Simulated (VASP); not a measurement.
# SnAu (Yuanjiangite) (P6_3/mmc) in VASP: notebook

One crystal, SnAu (Yuanjiangite), is run at these levels: PBEsol; tasks: density of states, band structure.

Program: VASP 6.6.1. These are calculated values, not measurements. Logs are shortened: lines on timing, memory, paths and dates and some standing lists are left out, and cuts for length are marked.

## 1. Starting point

It takes space group P6_3/mmc (No. 194, hexagonal). The conventional cell has a = 4.328 Å, b = 4.328 Å, c = 5.563 Å, α = 90.00°, β = 90.00°, γ = 120.00°. Sn (site symmetry -6m2) has 6 Au at 2.86 Å as nearest neighbours. Au (site symmetry -3m) has 2 Au at 2.78 Å and 6 Sn at 2.86 Å as nearest neighbours.

## 2. Density of states, PBEsol

POSCAR reads:

```
SnAu                                    
1.0
    4.3282959393      0.0000000000      0.0000000000
   -2.1641479697      3.7484142385      0.0000000000
    0.0000000000      0.0000000000      5.5630062730
  Sn              Au            
     2     2
Direct
     0.3333333332999970    0.6666666667000030    0.2500000000000000
     0.6666666667000030    0.3333333332999970    0.7500000000000000
     0.0000000000000000    0.0000000000000000    0.0000000000000000
     0.0000000000000000    0.0000000000000000    0.5000000000000000
```

INCAR.step1 reads:

```
ALGO = Normal ; EDIFF = 1E-6
ENCUT = 520 ; GGA = PS
ISIF = 2 ; ISMEAR = 1
KPAR = 4 ; LASPH = True
LCHARG = True ; LMAXMIX = 4
LREAL = False ; LWAVE = False
NBANDS = 33 ; NELM = 80
PREC = Accurate ; SIGMA = 0.1
```

KPOINTS.step1 reads:

```
k-points
0
Gamma
  12 12 7
```

INCAR.step2 reads:

```
ALGO = Normal ; EDIFF = 1E-6
ENCUT = 520 ; GGA = PS
ICHARG = 11 ; ISIF = 2
ISMEAR = -5 ; KPAR = 4
LASPH = True ; LCHARG = False
LMAXMIX = 4 ; LORBIT = 11
LREAL = False ; LWAVE = False
NBANDS = 33 ; NEDOS = 1001
NELM = 80 ; PREC = Accurate
SIGMA = 0.1
```

KPOINTS.step2 reads:

```
k-points
0
Gamma
  18 18 11
```

Potentials or basis: VASP PAW PBE potentials, release 64 (Sn_d, Au).

Run with:

```console
$ cat potpaw_PBE.64/Sn_d/POTCAR potpaw_PBE.64/Au/POTCAR > POTCAR
$ cp INCAR.step1 INCAR
$ cp KPOINTS.step1 KPOINTS
$ mpirun -np 4 vasp_std > vasp.out
$ cp INCAR.step2 INCAR
$ cp KPOINTS.step2 KPOINTS
$ mpirun -np 4 vasp_std > vasp.out
```

OUTCAR:

```text
EDIFF = 1E-6
   ENCUT = 520
   GGA = PS
   ICHARG = 11
   ISIF = 2
   ISMEAR = -5
   LASPH = True
   LORBIT = 11
   LREAL = False
   NELM = 80
   PREC = Accurate

 ion  position               nearest neighbor table
   1  0.333  0.667  0.250-   3 2.86   4 2.86   3 2.86   4 2.86   3 2.86   4 2.86   2 3.74   2 3.74
                             2 3.74   2 3.74   2 3.74   2 3.74
   2  0.667  0.333  0.750-   3 2.86   4 2.86   3 2.86   4 2.86   3 2.86   4 2.86   1 3.74   1 3.74
                             1 3.74   1 3.74   1 3.74   1 3.74
   3  0.000  0.000  0.000-   4 2.78   4 2.78   1 2.86   2 2.86   1 2.86   2 2.86   2 2.86   1 2.86

   4  0.000  0.000  0.500-   3 2.78   3 2.78   1 2.86   2 2.86   1 2.86   2 2.86   2 2.86   1 2.86

  LATTYP: Found a hexagonal cell.
 ALAT       =     4.3282959393
 C/A-ratio  =     1.2852647672

  Lattice vectors:

 A1 = (   4.3282959393,   0.0000000000,   0.0000000000)
 A2 = (  -2.1641479697,   3.7484142385,   0.0000000000)
 A3 = (   0.0000000000,   0.0000000000,   5.5630062730)

Analysis of symmetry for initial positions (statically):
=====================================================================
 Subroutine PRICEL returns:
 Original cell was already a primitive cell.

 Routine SETGRP: Setting up the symmetry group for a
 hexagonal supercell.

 Subroutine GETGRP returns: Found 24 space group operations
 (whereof 12 operations were pure point group operations)
 out of a pool of 24 trial point group operations.

The static configuration has the point symmetry D_3d.
 The point group associated with its full space group is D_6h.

Analysis of symmetry for dynamics (positions and initial velocities):
=====================================================================
 Subroutine PRICEL returns:
 Original cell was already a primitive cell.

 Routine SETGRP: Setting up the symmetry group for a
 hexagonal supercell.

 Subroutine GETGRP returns: Found 24 space group operations
 (whereof 12 operations were pure point group operations)
 out of a pool of 24 trial point group operations.

The dynamic configuration has the point symmetry D_3d.
 The point group associated with its full space group is D_6h.

 Subroutine INISYM returns: Found 24 space group operations
 (whereof 12 operations are pure point group operations),
 and found     1 'primitive' translations

----------------------------------------------------------------------------------------

                                     Primitive cell

  volume of cell :      90.2556

  direct lattice vectors                    reciprocal lattice vectors
     4.328295939  0.000000000  0.000000000     0.231037807  0.133389740  0.000000000
    -2.164147970  3.748414239  0.000000000     0.000000000  0.266779480  0.000000000
     0.000000000  0.000000000  5.563006273     0.000000000  0.000000000  0.179758920

  length of vectors
     4.328295939  4.328295939  5.563006273     0.266779480  0.266779480  0.179758920

  position of ions in fractional coordinates (direct lattice)
     0.333333333  0.666666667  0.250000000
     0.666666667  0.333333333  0.750000000
     0.000000000  0.000000000  0.000000000
     0.000000000  0.000000000  0.500000000

  ion indices of the primitive-cell ions
   primitive index   ion index
                 1           1
                 2           2
                 3           3
                 4           4

----------------------------------------------------------------------------------------

 KPOINTS: k-points

Automatic generation of k-mesh.
 Grid dimensions read from file:
 generate k-points for:   18   18   11

 Generating k-lattice:

  Cartesian coordinates                     Fractional coordinates (reciprocal lattice)
     0.012835434  0.007410541  0.000000000     0.055555556 -0.000000000  0.000000000
     0.000000000  0.014821082  0.000000000     0.000000000  0.055555556  0.000000000
     0.000000000  0.000000000  0.016341720     0.000000000  0.000000000  0.090909091

  Length of vectors
     0.014821082  0.014821082  0.016341720

  Shift w.r.t. Gamma in fractional coordinates (k-lattice)
     0.000000000  0.000000000  0.000000000

 TETIRR: Found   3464 inequivalent tetrahedra from    21384

 Subroutine IBZKPT returns following result:
 ===========================================

 Found    222 irreducible k-points:

 Following reciprocal coordinates:
            Coordinates               Weight
  0.000000  0.000000  0.000000      1.000000
  0.055556  0.000000  0.000000      6.000000
  0.111111  0.000000  0.000000      6.000000
  0.166667  0.000000  0.000000      6.000000
  0.222222  0.000000  0.000000      6.000000
  0.277778  0.000000  0.000000      6.000000
[... 16 lines left out ...]
  0.333333  0.111111  0.000000     12.000000
  0.388889  0.111111  0.000000     12.000000
 [... further k-points ...]
   k-points           NKPTS =    222   k-points in BZ     NKDIM =    222   number of bands    NBANDS=     33
   number of dos      NEDOS =   1001   number of ions     NIONS =      4
   total plane-waves  NPLWV =  43008
   dimension x,y,z NGX =    32 NGY =   32 NGZ =   42
   dimension x,y,z NGXF=    64 NGYF=   64 NGZF=   84
   ions per type =               2   2
   NGX,Y,Z   is equivalent  to a cutoff of  12.29, 12.29, 12.55 a.u.
   NGXF,Y,Z  is equivalent  to a cutoff of  24.58, 24.58, 25.10 a.u.
 SYSTEM =  unknown system
   PREC   = accura    normal or accurate (medium, high low for compatibility)
   ISTART =      0    job   : 0-new  1-cont  2-samecut
   ICHARG =     11    charge: 1-file 2-atom 10-const
   ISPIN  =      1    spin polarized calculation?
   LNONCOLLINEAR =      F non collinear calculations
   LSORBIT =      F    spin-orbit coupling
   LASPH  =      T    aspherical Exc in radial PAW
   ENCUT  =  520.0 eV  38.22 Ry    6.18 a.u.   8.05  8.05 10.34*2*pi/ulx,y,z
   NELM   =     80;   NELMIN=  2; NELMDL=  0     # of ELM steps
   EDIFF  = 0.1E-05   stopping-criterion for ELM
   LREAL  =      F    real-space projection
   EDIFFG = 0.1E-04   stopping-criterion for IOM
   NSW    =      0    number of steps for IOM
   IBRION =     -1    ionic relax: 0-MD 1-quasi-New 2-CG
   NFREE  =      0    steps in history (QN), initial steepest desc. (CG)
   ISIF   =      2    stress and relaxation
   ISYM   =      2    0-nonsym 1-usesym 2-fastsym
   POTIM  = 0.5000    time-step for ionic-motion
   TEBEG  =    0.0;   TEEND  =   0.0 temperature during run
   PSTRESS=    0.0 pullay stress
   NELECT =      50.0000    total number of electrons
   NUPDOWN=      -1.0000    fix difference up-down
   EMIN   =  10.00;   EMAX   =-10.00  energy-range for DOS
   EFERMI =   0.00;   METHOD = LEGACY
   ISMEAR =    -5;   SIGMA  =   0.10  broadening in eV -4-tet -1-fermi 0-gaus
   EFERMI_NEDOS =   21; number of points for ismear=-14 and -15
   IALGO  =     38    algorithm
   IMIX   =      4    mixing-type and parameters
     AMIX     =   0.40;   BMIX     =  1.00
     AMIX_MAG =   1.60;   BMIX_MAG =  1.00
  volume/ion in A,a.u.               =      22.56       152.27
  Fermi-wavevector in a.u.,A,eV,Ry     =   1.344539  2.540811 24.596418  1.807786
  Thomas-Fermi vector in A             =   2.472525
   LORBIT       =     11    0 simple, 1 ext, 2 COOP (PROOUT), +10 PAW based schemes
   GGA     = PS    functional components
   LHFCALC =     F    Hartree Fock is set to
   AEXX    =    0.0000 exact exchange contribution
   IVDW    =     0    specifies the selected vdW correction
   LEPSILON=     F    determine dielectric tensor
   LRPA    =     F    only Hartree local field effects (RPA)
 non-spin polarized calculation
 Fermi weights with tetrahedron method with Bloechl corrections
  energy-cutoff  :      520.00
  volume of cell :       90.26
 maximum number of plane-waves:      2448

 number of electron      50.0000013 magnetization

 Free energy of the ion-electron system (eV)
  ---------------------------------------------------
  ext. energy  EPLUGINS =         0.00000000
  ---------------------------------------------------
  free energy    TOTEN  =       -17.15509457 eV

  energy without entropy =      -17.15509457  energy(sigma->0) =      -17.15509457

 E-fermi :   8.3692     XC(G=0): -11.2061

 val. band max:        8.4337602236   @ k =   0.3333   0.0000   0.3636
 cond. band min:       8.2627641516   @ k =   0.2778   0.0000   0.1818
 fundamental gap:     -0.1709960720
 Fermi energy:         8.3691675800

 k-point     1 :       0.0000    0.0000    0.0000
  band No.  band energies     occupation
      1     -13.1555      2.00000
      2     -13.1555      2.00000
      3     -13.1370      2.00000
      4     -13.1370      2.00000
      5     -13.1304      2.00000
      6     -13.1304      2.00000
[... 25 lines left out ...]
     32      14.2463      0.00000
     33      15.7290      0.00000

 k-point     2 :       0.0556    0.0000    0.0000
  band No.  band energies     occupation
      1     -13.1555      2.00000
      2     -13.1548      2.00000
      3     -13.1371      2.00000
      4     -13.1365      2.00000
      5     -13.1311      2.00000
      6     -13.1301      2.00000
[... 25 lines left out ...]
     32      14.3442      0.00000
     33      15.1153      0.00000

 k-point     3 :       0.1111    0.0000    0.0000
  band No.  band energies     occupation
      1     -13.1553      2.00000
      2     -13.1530      2.00000
      3     -13.1376      2.00000
      4     -13.1352      2.00000
      5     -13.1329      2.00000
      6     -13.1290      2.00000
[... 25 lines left out ...]
     32      14.2495      0.00000
     33      14.6321      0.00000

 k-point     4 :       0.1667    0.0000    0.0000
  band No.  band energies     occupation
      1     -13.1551      2.00000
      2     -13.1506      2.00000
      3     -13.1392      2.00000
      4     -13.1340      2.00000
      5     -13.1330      2.00000
      6     -13.1274      2.00000
[... 673 lines left out ...]
     32      15.1597      0.00000
     33      15.5225      0.00000

 k-point    23 :       0.3333    0.1111    0.0000
  band No.  band energies     occupation
      1     -13.1612      2.00000
      2     -13.1501      2.00000
      3     -13.1419      2.00000
      4     -13.1297      2.00000
      5     -13.1240      2.00000
      6     -13.1181      2.00000
[... 25 lines left out ...]
     32      15.5031      0.00000
     33      15.9618      0.00000

 k-point    24 :       0.3889    0.1111    0.0000
  band No.  band energies     occupation
      1     -13.1625      2.00000
      2     -13.1517      2.00000
      3     -13.1422      2.00000
      4     -13.1278      2.00000
      5     -13.1234      2.00000
      6     -13.1169      2.00000
[... 25 lines left out ...]
     32      15.4837      0.00000
     33      16.8076      0.00000

 [... further k-points ...]
[... 5 lines left out ...]
  --------------------------------------------------------------------------------------
  -------------------------------------------------------------------------------------
  Total       -0.1391781     -0.1391781     -0.2343509      0.0000000      0.0000000      0.0000000
  in kB       -2.4706279     -2.4706279     -4.1600944      0.0000000      0.0000000      0.0000000
  external PRESSURE =      -3.0337834 kB  Pullay stress =       0.0000000 kB

 VOLUME and BASIS-vectors are now :
 -----------------------------------------------------------------------------
  energy-cutoff  :      520.00
  volume of cell :       90.26
      direct lattice vectors                 reciprocal lattice vectors
     4.328295939  0.000000000  0.000000000     0.231037807  0.133389740  0.000000000
    -2.164147970  3.748414239  0.000000000     0.000000000  0.266779480  0.000000000
     0.000000000  0.000000000  5.563006273     0.000000000  0.000000000  0.179758920

 POSITION                                       TOTAL-FORCE (eV/Angst)
 -----------------------------------------------------------------------------------
     -0.00000      2.49894      1.39075         0.000000      0.000000      0.000000
      2.16415      1.24947      4.17225        -0.000000     -0.000000      0.000000
      0.00000      0.00000      0.00000        -0.000000      0.000000      0.000000
      0.00000      0.00000      2.78150        -0.000000      0.000000      0.000000
 -----------------------------------------------------------------------------------
    total drift:                                0.000000     -0.000000      0.000000

  FREE ENERGIE OF THE ION-ELECTRON SYSTEM (eV)
  ---------------------------------------------------
  free  energy   TOTEN  =       -17.1550945659 eV

  energy  without entropy=      -17.1550945659  energy(sigma->0) =      -17.15509457

 total charge

# of ion       s       p       d       tot
------------------------------------------
    1        1.205   0.986  10.009  12.200
    2        1.205   0.986  10.009  12.200
    3        0.644   0.416   8.684   9.744
    4        0.644   0.416   8.684   9.744
--------------------------------------------------
tot          3.698   2.804  37.386  43.888
```

It took 58 s on 4 MPI ranks of Intel Xeon Platinum 8559C (Emerald Rapids), shared host; peak memory 0.61 GiB.

Results:

```
Valence electrons inside the program's atomic spheres : Sn 12.20; Au 9.74
```

Levels at points of the mesh, in eV from the Fermi level:
```csv
k point,band 22,band 23,band 24,band 25,band 26,band 27,band 28,band 29
"(0.00, 0.00, 0.00)",-3.80,-0.95,0.89,0.89,2.87,2.97,3.33,3.33
"(0.50, 0.00, 0.00)",-3.79,-2.17,-1.87,-1.85,-1.17,0.70,3.63,4.71
```

States per cell in windows of 1 eV (zero at the Fermi level; states under -8 eV left out):
| from (eV) | total | Au3_d | Au4_d | Sn1_p | Sn2_p | Au3_p | Au4_p |
| --- | --- | --- | --- | --- | --- | --- | --- |
| -8.0 | 0.69 | 0.13 | 0.13 | 0.01 | 0.01 | 0.01 | 0.01 |
| -7.0 | 2.84 | 0.94 | 0.94 | 0.09 | 0.09 | 0.02 | 0.02 |
| -6.0 | 7.21 | 2.55 | 2.55 | 0.24 | 0.24 | 0.04 | 0.04 |
| -5.0 | 8.83 | 3.52 | 3.52 | 0.10 | 0.10 | 0.05 | 0.05 |
| -4.0 | 2.93 | 1.03 | 1.03 | 0.07 | 0.07 | 0.05 | 0.05 |
| -3.0 | 1.18 | 0.18 | 0.18 | 0.09 | 0.09 | 0.05 | 0.05 |
| -2.0 | 1.94 | 0.24 | 0.24 | 0.21 | 0.21 | 0.09 | 0.09 |
| -1.0 | 1.46 | 0.15 | 0.15 | 0.16 | 0.16 | 0.06 | 0.06 |
| 0.0 | 1.59 | 0.14 | 0.14 | 0.20 | 0.20 | 0.08 | 0.08 |
| 1.0 | 1.66 | 0.12 | 0.12 | 0.21 | 0.21 | 0.07 | 0.07 |
| 2.0 | 1.56 | 0.10 | 0.10 | 0.21 | 0.21 | 0.06 | 0.06 |
| 3.0 | 1.82 | 0.10 | 0.10 | 0.26 | 0.26 | 0.05 | 0.05 |
| 4.0 | 2.90 | 0.13 | 0.13 | 0.43 | 0.43 | 0.05 | 0.05 |
| 5.0 | 1.30 | 0.04 | 0.04 | 0.13 | 0.13 | 0.06 | 0.06 |
| 6.0 | 1.81 | 0.05 | 0.05 | 0.10 | 0.10 | 0.17 | 0.17 |
| 7.0 | 1.91 | 0.06 | 0.06 | 0.12 | 0.12 | 0.15 | 0.15 |

Caveat: the PAW data sets were made with another functional, which shifts forces and pressure a little; tetrahedron occupations give inexact forces and stress in metals.

(Part 1 of 2 ends here.)
